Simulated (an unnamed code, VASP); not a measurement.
# MoS2 in two plane-wave programs

One calculation is typed for both programs; each brings its own data sets and cutoff. How far apart do they land? The cell comes out of the VASP series on this material, whose earlier steps may have relaxed, scaled or displaced it; both programs get it as it stands.

Program: the unnamed code. Level of theory: plane waves, with VASP 6.6.1 beside it; band structure at HSE06. Results are calculated unless marked as measured.

**1. Starting point**

It takes space group P-6m2 (No. 187, hexagonal). The conventional cell has a = 3.184 Å, b = 3.184 Å, c = 17.335 Å, α = 90.00°, β = 90.00°, γ = 120.00°. Nearest to Mo lie 6 S at 2.40 Å. S has 3 Mo at 2.40 Å nearest. Farther neighbours and most contacts between anions are not listed.

**2. The unnamed code: band structure, HSE06**

The unnamed code runs on its default PAW (the set named soft_2) files.

Levels along a path test the potential and the projectors away from the mesh points.

input.yaml

```yaml
crystal:
  lattice:
    - [3.184125998, 0.0, 0.0]
    - [-1.592062999, 2.757534003, 0.0]
    - [0.0, 0.0, 17.3346]
  atoms:
    - { symbol: Mo, position: [0.0, 0.0, 0.0] }
    - { symbol: S, position: [0.333333333, 0.666666667, 0.0890605251] }
    - { symbol: S, position: [0.333333333, 0.666666667, 0.9109394749] }
hamiltonian:
  xc: { exchange: pbe, correlation: pbe, exx: { coeff: 0.25, omega: 0.2 } }
  pseudopotentials: { kind: paw }
kpoints:
  mp_grid: { grid: [6, 6, 2] }
  band_path:
    path:
      - [0.0, 0.0, 0.0]
      - [0.42857, 0.0, 0.0]
      - [0.40476, 0.19048, 0.0]
      - [0.33333, 0.33333, 0.0]
      - [0.19048, 0.19048, 0.0]
      - [0.0, 0.0, 0.07143]
      - [0.0, 0.0, 0.5]
      - [0.42857, 0.0, 0.5]
      - [0.38095, 0.2381, 0.5]
      - [0.19048, 0.19048, 0.5]
      - [0.5, 0.0, 0.35714]
      - [0.33333, 0.33333, 0.0]
      - [0.33333, 0.33333, 0.5]
    npoints: 1
scf:
  occupations: { method: gaussian, width: 0.02 }
  n_extra_bands: 7
output:
  forces: true
  stress: true
  eigenvalues: true
  write_density: true
  write_potential: true
  elf: true
  volumetric_format: npy
```

Started as:

```console
$ dft run input.yaml --threads 4 --pin off --max-ram 9216MiB --backend cpu --events-out ev --progress --plain --runs-dir out
```

Numbers of over 12 decimals in the logs are rounded to 6 here.

The program printed:

```text
Warning: output.stress: scf.convergence.dr2_threshold = 1e-7 eV (the SCF's general default) is looser than the 3e-10 eV advised for a printed stress (1e-10 eV for each atom of the cell: 3). What an SCF threshold leaves in a stress goes as its square root, and in the free energy as the threshold itself, and one threshold admits the most on a small cell: [figures from the program's tests cut] Set scf.convergence.dr2_threshold to 3e-10 eV or tighter. The threshold is an SCF's pass mark: one that does not reach it within its budget of iterations ends unconverged, or closes short of it on a stop that the run arms, and scf.convergence.dr2_threshold's page says what that costs each kind of run
Warning: output.stress: scf.exx.energy_threshold = 1e-6 eV is looser than the 3e-8 eV advised for a stress under a hybrid functional (1e-8 eV for each atom of the cell: 3). Every SCF of the exchange loop can meet its threshold on dr2 while the loop round them stops early: no threshold on dr2 bounds what that leaves in the stress. Set scf.exx.energy_threshold to 3e-8 eV or tighter. The threshold is the loop's pass mark: a loop that does not reach it within its budget of cycles ends unconverged, and scf.exx.energy_threshold's page has the law
scf.n_extra_bands = 7 over 13 filled bands (N_el = 26.0): the run solves 20 bands
Engine: dft, aarch64-unknown-linux-gnu
Pseudopotentials: kind: paw
Pseudopotential: Mo, paw, valence charge 14, recommended cutoff 420 eV (normal), Mo.paw
Pseudopotential: S, paw, valence charge 6, recommended cutoff 420 eV (normal), S.paw
Functional definition: unnamed
  parameter a_1 = 0.25
  parameter omega_1 = 0.2/angstrom
  exchange = pbe_x + (-a_1)*pbe_x_sr(omega_1) + a_1*exact_x_sr(omega_1)
  correlation = pbe_c
Crystal: 3 atoms, lattice volume = 152.204 Å³
Basis set: ecut = 420 eV, 3021 PW (Γ), exchange–correlation on 48×48×240 points (8 copies of the dense FFT grid, shifted against one another)
Bands: 20, of which v1, the nominal top of the filled ones, is band 13 counted from 1 (12 counted from 0)
Symmetry: 12 space group operations
Space group: P-6m2 (ITA 187), of the structure as read, at distance tolerance 5.3e-5 Å
k-points: 14 of 72 (time reversal used)
Non-local potential: Mo, projectors of the file, l = 0: 3, l = 1: 2, l = 2: 2, l = 3: 1
Non-local potential: S, projectors of the file, l = 0: 2, l = 1: 2, l = 2: 2
PAW form: soft (Blöchl's): semilocal exchange-correlation on the pseudo side does not see the compensation charge
PAW frozen core: Mo, regenerated for the run's functional, and the local potential with it (the file was generated under x = pbe(κ = 0.804, μ = 0.219515), c = pbe(β = 0.066725))
PAW frozen core: S, regenerated for the run's functional, and the local potential with it (the file was generated under x = pbe(κ = 0.804, μ = 0.219515), c = pbe(β = 0.066725))
PAW one-centre angular grid: Mo, 590 points (default); XC on 64 Gauss nodes
PAW one-centre angular grid: S, 110 points (default); XC on 64 Gauss nodes
Initial density: superposition of atomic densities (neutral atoms: chi_scale 0, normalization atom), corrected by the library's trained network
Initial wavefunctions: pseudopotential atomic-orbital guess
Functional: x = pbe(κ = 0.804, μ = 0.219515), c = pbe(β = 0.066725), warm-up for x = pbe(κ = 0.804, μ = 0.219515) + 0.25 (exact − pbe) at short range (hse, ω = 0.2 Å⁻¹), c = pbe(β = 0.066725)
SCF iter   1: F=—  HF=-6762.797154 eV  |F-HF|=—  |Δ(HF+E_count)|=         —  Δρ=3.30e-3  dr2=5.68e-3  ethr=1.77e-3  ⟨swp⟩=12.7  Hψ=1424  notcnv=0
preconditioner: auto → none  [insulator: Δε(μ)=1.530 eV  Ē_g=9.976 eV  σ=0.020 eV  W_gap=1.00  n_scr=10 (ndim 8)  ℏωp=12.8 eV  f_vac=0.619  D(μ)=0.00/eV (n_scr^D=0)]
SCF iter   2: F=—  HF=-6762.804214 eV  |F-HF|=—  |Δ(HF+E_count)|=   7.06e-3  Δρ=2.11e-3  dr2=9.23e-3  ethr=2.19e-5  ⟨swp⟩=5.1  Hψ=815  notcnv=0  defer=5
SCF iter   3: F=—  HF=-6762.805633 eV  |F-HF|=—  |Δ(HF+E_count)|=   1.42e-3  Δρ=1.75e-3  dr2=8.71e-3  ethr=2.19e-5  ⟨swp⟩=4.5  Hψ=763  notcnv=0  defer=10
iter 4 solved again at ethr=1.75e-6 eV; its pass at ethr=2.19e-5 eV (dr2=4.56e-4 eV) is discarded
SCF iter   4: F=—  HF=-6762.805299 eV  |F-HF|=—  |Δ(HF+E_count)|=   3.34e-4  Δρ=8.21e-4  dr2=4.33e-4  ethr=1.75e-6  ⟨swp⟩=2.2  Hψ=1076  notcnv=0
SCF iter   5: F=-6762.805897 eV  HF=-6762.805891 eV  |F-HF|=6.02e-6  |Δ(HF+E_count)|=   5.93e-4  Δρ=7.16e-5  dr2=2.38e-6  ethr=1.67e-6  ⟨swp⟩=4.9  Hψ=636  notcnv=0  defer=5
SCF 1 stopped early in 5 iterations: F = -6762.805897 eV  dr2 = 2.38e-6
  greatest PAW one-centre occupation: 0.998 electrons in one spin orbital (limit 2), on the Mo atom at site 0 (counted from 0), in its partial waves of l = 0
Initial density: handed on by an earlier stage of this run
Initial wavefunctions: those handed on with the density
Functional: x = pbe(κ = 0.804, μ = 0.219515) + 0.25 (exact − pbe) at short range (hse, ω = 0.2 Å⁻¹), c = pbe(β = 0.066725)
Exchange kernel: α = 0.2500, screened, ω = 0.2000 Å⁻¹, Wigner–Seitz truncation, v(0) = 1127.1445 eV·Å³, q-mesh 6×6×2, nearest image of the exchange supercell L = 19.10 Å, pair-density grid 15×15×75, without the augmentation charges, whose exchange is taken in its separable form by FFT convolution over the k-point mesh (sized by the pseudopotential files, 20×20×120 at the most), smooth part of the exact exchange by density-matrix convolution
Frozen-core exchange: fock
SCF iter   1: F=—  HF=-6765.848728 eV  |F-HF|=—  |Δ(HF+E_count)|=         —  Δρ=7.16e-3  dr2=1.58e-1  ethr=9.14e-8  ⟨swp⟩=13.2  Hψ=1762  notcnv=0
preconditioner: auto → none  [insulator: Δε(μ)=2.131 eV  Ē_g=11.455 eV  σ=0.020 eV  W_gap=1.00  n_scr=10 (ndim 8)  ℏωp=12.8 eV  f_vac=0.619  D(μ)=0.00/eV (n_scr^D=0)]
SCF iter   2: F=—  HF=-6765.886919 eV  |F-HF|=—  |Δ(HF+E_count)|=   3.82e-2  Δρ=9.35e-3  dr2=4.36e-1  ethr=9.14e-8  ⟨swp⟩=6.5  Hψ=1345  notcnv=0  recentre
SCF iter   3: F=—  HF=-6765.819842 eV  |F-HF|=—  |Δ(HF+E_count)|=   6.71e-2  Δρ=2.24e-3  dr2=1.08e-2  ethr=9.14e-8  ⟨swp⟩=6.1  Hψ=1272  notcnv=0  defer=2
SCF iter   4: F=—  HF=-6765.824415 eV  |F-HF|=—  |Δ(HF+E_count)|=   4.57e-3  Δρ=1.06e-3  dr2=2.27e-3  ethr=9.14e-8  ⟨swp⟩=4.5  Hψ=963  notcnv=0
SCF iter   5: F=—  HF=-6765.823950 eV  |F-HF|=—  |Δ(HF+E_count)|=   4.65e-4  Δρ=3.03e-4  dr2=1.21e-4  ethr=9.14e-8  ⟨swp⟩=4.0  Hψ=791  notcnv=0
SCF iter   6: F=—  HF=-6765.824267 eV  |F-HF|=—  |Δ(HF+E_count)|=   3.17e-4  Δρ=2.40e-4  dr2=2.18e-4  ethr=9.14e-8  ⟨swp⟩=4.1  Hψ=684  notcnv=0  defer=1
SCF iter   7: F=-6765.824229 eV  HF=-6765.824229 eV  |F-HF|=1.78e-7  |Δ(HF+E_count)|=   3.78e-5  Δρ=1.53e-5  dr2=8.28e-7  ethr=9.14e-8  ⟨swp⟩=3.4  Hψ=622  notcnv=0
SCF 2 stopped early in 7 iterations: F = -6765.824229 eV  dr2 = 8.28e-7
  Residual-converged pass: ⟨swp⟩=4.9  Hψ=791  notcnv=0  max |occ|·‖R‖ = 6.6e-6 eV (tolerance 6.7e-6 eV)  dr2=8.30e-7  dr2_onsite=1.78e-8  max |Δocc| = 0.0e0
hybrid outer 1: dexx = +8.290e-3 eV, tail = 1.19e-5 eV
Exchange kernel: α = 0.2500, screened, ω = 0.2000 Å⁻¹, Wigner–Seitz truncation, v(0) = 1127.1445 eV·Å³, q-mesh 6×6×2, nearest image of the exchange supercell L = 19.10 Å, pair-density grid 15×15×75, without the augmentation charges, whose exchange is taken in its separable form by FFT convolution over the k-point mesh (sized by the pseudopotential files, 20×20×120 at the most), smooth part of the exact exchange by density-matrix convolution
Frozen-core exchange: fock
SCF iter   1: F=—  HF=-6765.824197 eV  |F-HF|=—  |Δ(HF+E_count)|=         —  Δρ=2.47e-5  dr2=5.14e-7  ethr=2.29e-7  ⟨swp⟩=6.0  Hψ=774  notcnv=0
preconditioner: auto → none  [insulator: Δε(μ)=2.059 eV  Ē_g=11.440 eV  σ=0.020 eV  W_gap=1.00  n_scr=10 (ndim 8)  ℏωp=12.8 eV  f_vac=0.620  D(μ)=0.00/eV (n_scr^D=0)]
SCF iter   2: F=—  HF=-6765.824197 eV  |F-HF|=—  |Δ(HF+E_count)|=   7.80e-8  Δρ=9.66e-6  dr2=4.76e-8  ethr=1.88e-9  ⟨swp⟩=3.0  Hψ=541  notcnv=0
SCF iter   3: F=—  HF=-6765.824197 eV  |F-HF|=—  |Δ(HF+E_count)|=   1.24e-7  Δρ=2.29e-6  dr2=5.30e-9  ethr=1.02e-10  ⟨swp⟩=3.9  Hψ=712  notcnv=0  defer=8
SCF iter   4: F=-6765.824197 eV  HF=-6765.824197 eV  |F-HF|=4.84e-10  |Δ(HF+E_count)|=   1.67e-9  Δρ=6.76e-7  dr2=6.35e-10  ethr=1.64e-11  ⟨swp⟩=3.6  Hψ=619  notcnv=0  defer=9
SCF 3 converged in 4 iterations: F = -6765.824197 eV  dr2 = 6.35e-10
  Residual-converged pass: ⟨swp⟩=4.0  Hψ=688  notcnv=0  max |occ|·‖R‖ = 5.3e-7 eV (tolerance 5.4e-7 eV)  dr2=6.36e-10  dr2_onsite=2.36e-11  max |Δocc| = 0.0e0
hybrid outer 2: dexx = +2.282e-7 eV, tail = 7.73e-9 eV, Δε = 1.11e-3 eV (about 2.84e-5 eV left of the loop's levels), ΔF = 1.35e-3 eV/Å (tail 3.80e-4)
NSCF: frozen V_eff on 13 k-points
WARN: The input density's exchange-correlation potential varies sharply where the density is thin. Do not read a vacuum level from v_tot or v_xc, or from such a field of the output density. On a cell that repeats whose density bears no net charge and no dipole along the vacuum's axis use v_es (v_loc + v_h of the components); under efield.dipole_correction with no amplitude use v_es + v_field, which holds any external [...]
hybrid SCF converged: 2 outer / 11 inner (+5 warm-up), last move |dexx| = 2.28e-7 eV, tail = 7.73e-9 eV
Stability not checked: this state was not tested for a lower state beside it, because the functional holds exact exchange (a hybrid, or Hartree-Fock), whose exchange loop this test does not read (fock_operator; see scf.lower_state_search)
Free energy (F): -6765.824198 eV
Frozen-core exchange: fock
Harris-Foulkes:  -6765.824198 eV  (|F-HF|=4.84e-10)
Internal energy: -6765.824198 eV  (E = F + TS)
E sigma→0 (E₀):  -6765.824198 eV
Fermi energy:    0.369522 eV
--- Per-component energies (eV) ---
  E_band       = -475.610024
  E_kinetic    = 653.697615
  E_local      = -13082.779010  (includes V_loc(G=0)·N_el)
  E_nonlocal   = 196.956392
  E_hartree    = 6177.371117
  E_xc         = -302.958399
  E_vxc        = -322.610238  (∫ρ·V_xc dr)
  E_exx        = -64.779794  (= α·E_x^exact, valence–valence)
  E_paw        = -4413.921074  (= ΣΔE_a)
  E_vpaw       = -146.056907  (= ΣTr[D̂ρ^β])
  E_aug_tail   = 0.000040  (compensation charges beyond the density's cutoff)
  E_ewald      = 4071.215056
  E_core_change = -0.626140  (= ΣΔE_core)
  E_smearing   = -0.000000  (= −TS)
  E_closure    = 0.000000  (closes the sum)
  Σ components = -6765.824198   (vs F -6765.824198, Δ=2.73e-12)
--- Forces (eV/Å), atoms counted from 1 ---
  atom   1  Mo     0.00000000     0.00000000     0.00000000
  atom   2  S     -0.00000000    -0.00000000    -0.14343815
  atom   3  S     -0.00000000    -0.00000000     0.14343815
  max |Σ_I F_I| component: 7.05e-17 eV/Å
--- Stress (GPa, compression-positive) ---
       -1.285206      -0.000000       0.000000
        0.000000      -1.285206       0.000000
        0.000000       0.000000      -0.467697
  P = ⅓ Tr σ = -1.0127 GPa (-10.127 kbar)
--- Band table (eV; the first three rows and the last of 14) ---
  k-point 0: bands = [... 9 lower, -2.7289, -2.4774, -2.4774, -0.6602, 2.8362, 2.8362, 3.1317, 3.1317, ... 3 higher]
  k-point 1: bands = [... 9 lower, -2.7289, -2.4774, -2.4774, -0.6602, 2.8362, 2.8362, 3.1317, 3.1317, ... 3 higher]
  k-point 2: bands = [... 9 lower, -3.3743, -3.0959, -1.9936, -1.0247, 2.3595, 2.6614, 2.6822, 3.5217, ... 3 higher]
  k-point 13: bands = [... 9 lower, -4.8368, -3.9722, -3.1971, -0.7141, 1.3993, 3.2802, 3.7283, 5.2595, ... 3 higher]
```

Run time: 1.7 min. Hardware: 4 threads of Arm Neoverse V1, shared host; peak memory 2.3 GiB.

In the SCF lines HF is the Harris–Foulkes energy and dr2 the Hartree energy of the density residual, in eV; the loop may stop once dr2 is under the threshold and the program's other checks hold. Hψ counts applications of the Hamiltonian.

(Continued in part 2 of 2.)

[Lines on the potential files, build, host, timing and source positions are cut from VASP's logs without a mark.]

[Logs are printed without paths, hosts, clocks, repeated set-up lines and the standing remarks that a program may print on its own settings, such as how far it seeks lower states.]

[Hosts, paths, dates, database ids (printed as entryN), source tags and the programs' standing remarks are cut or masked in the printed files.]
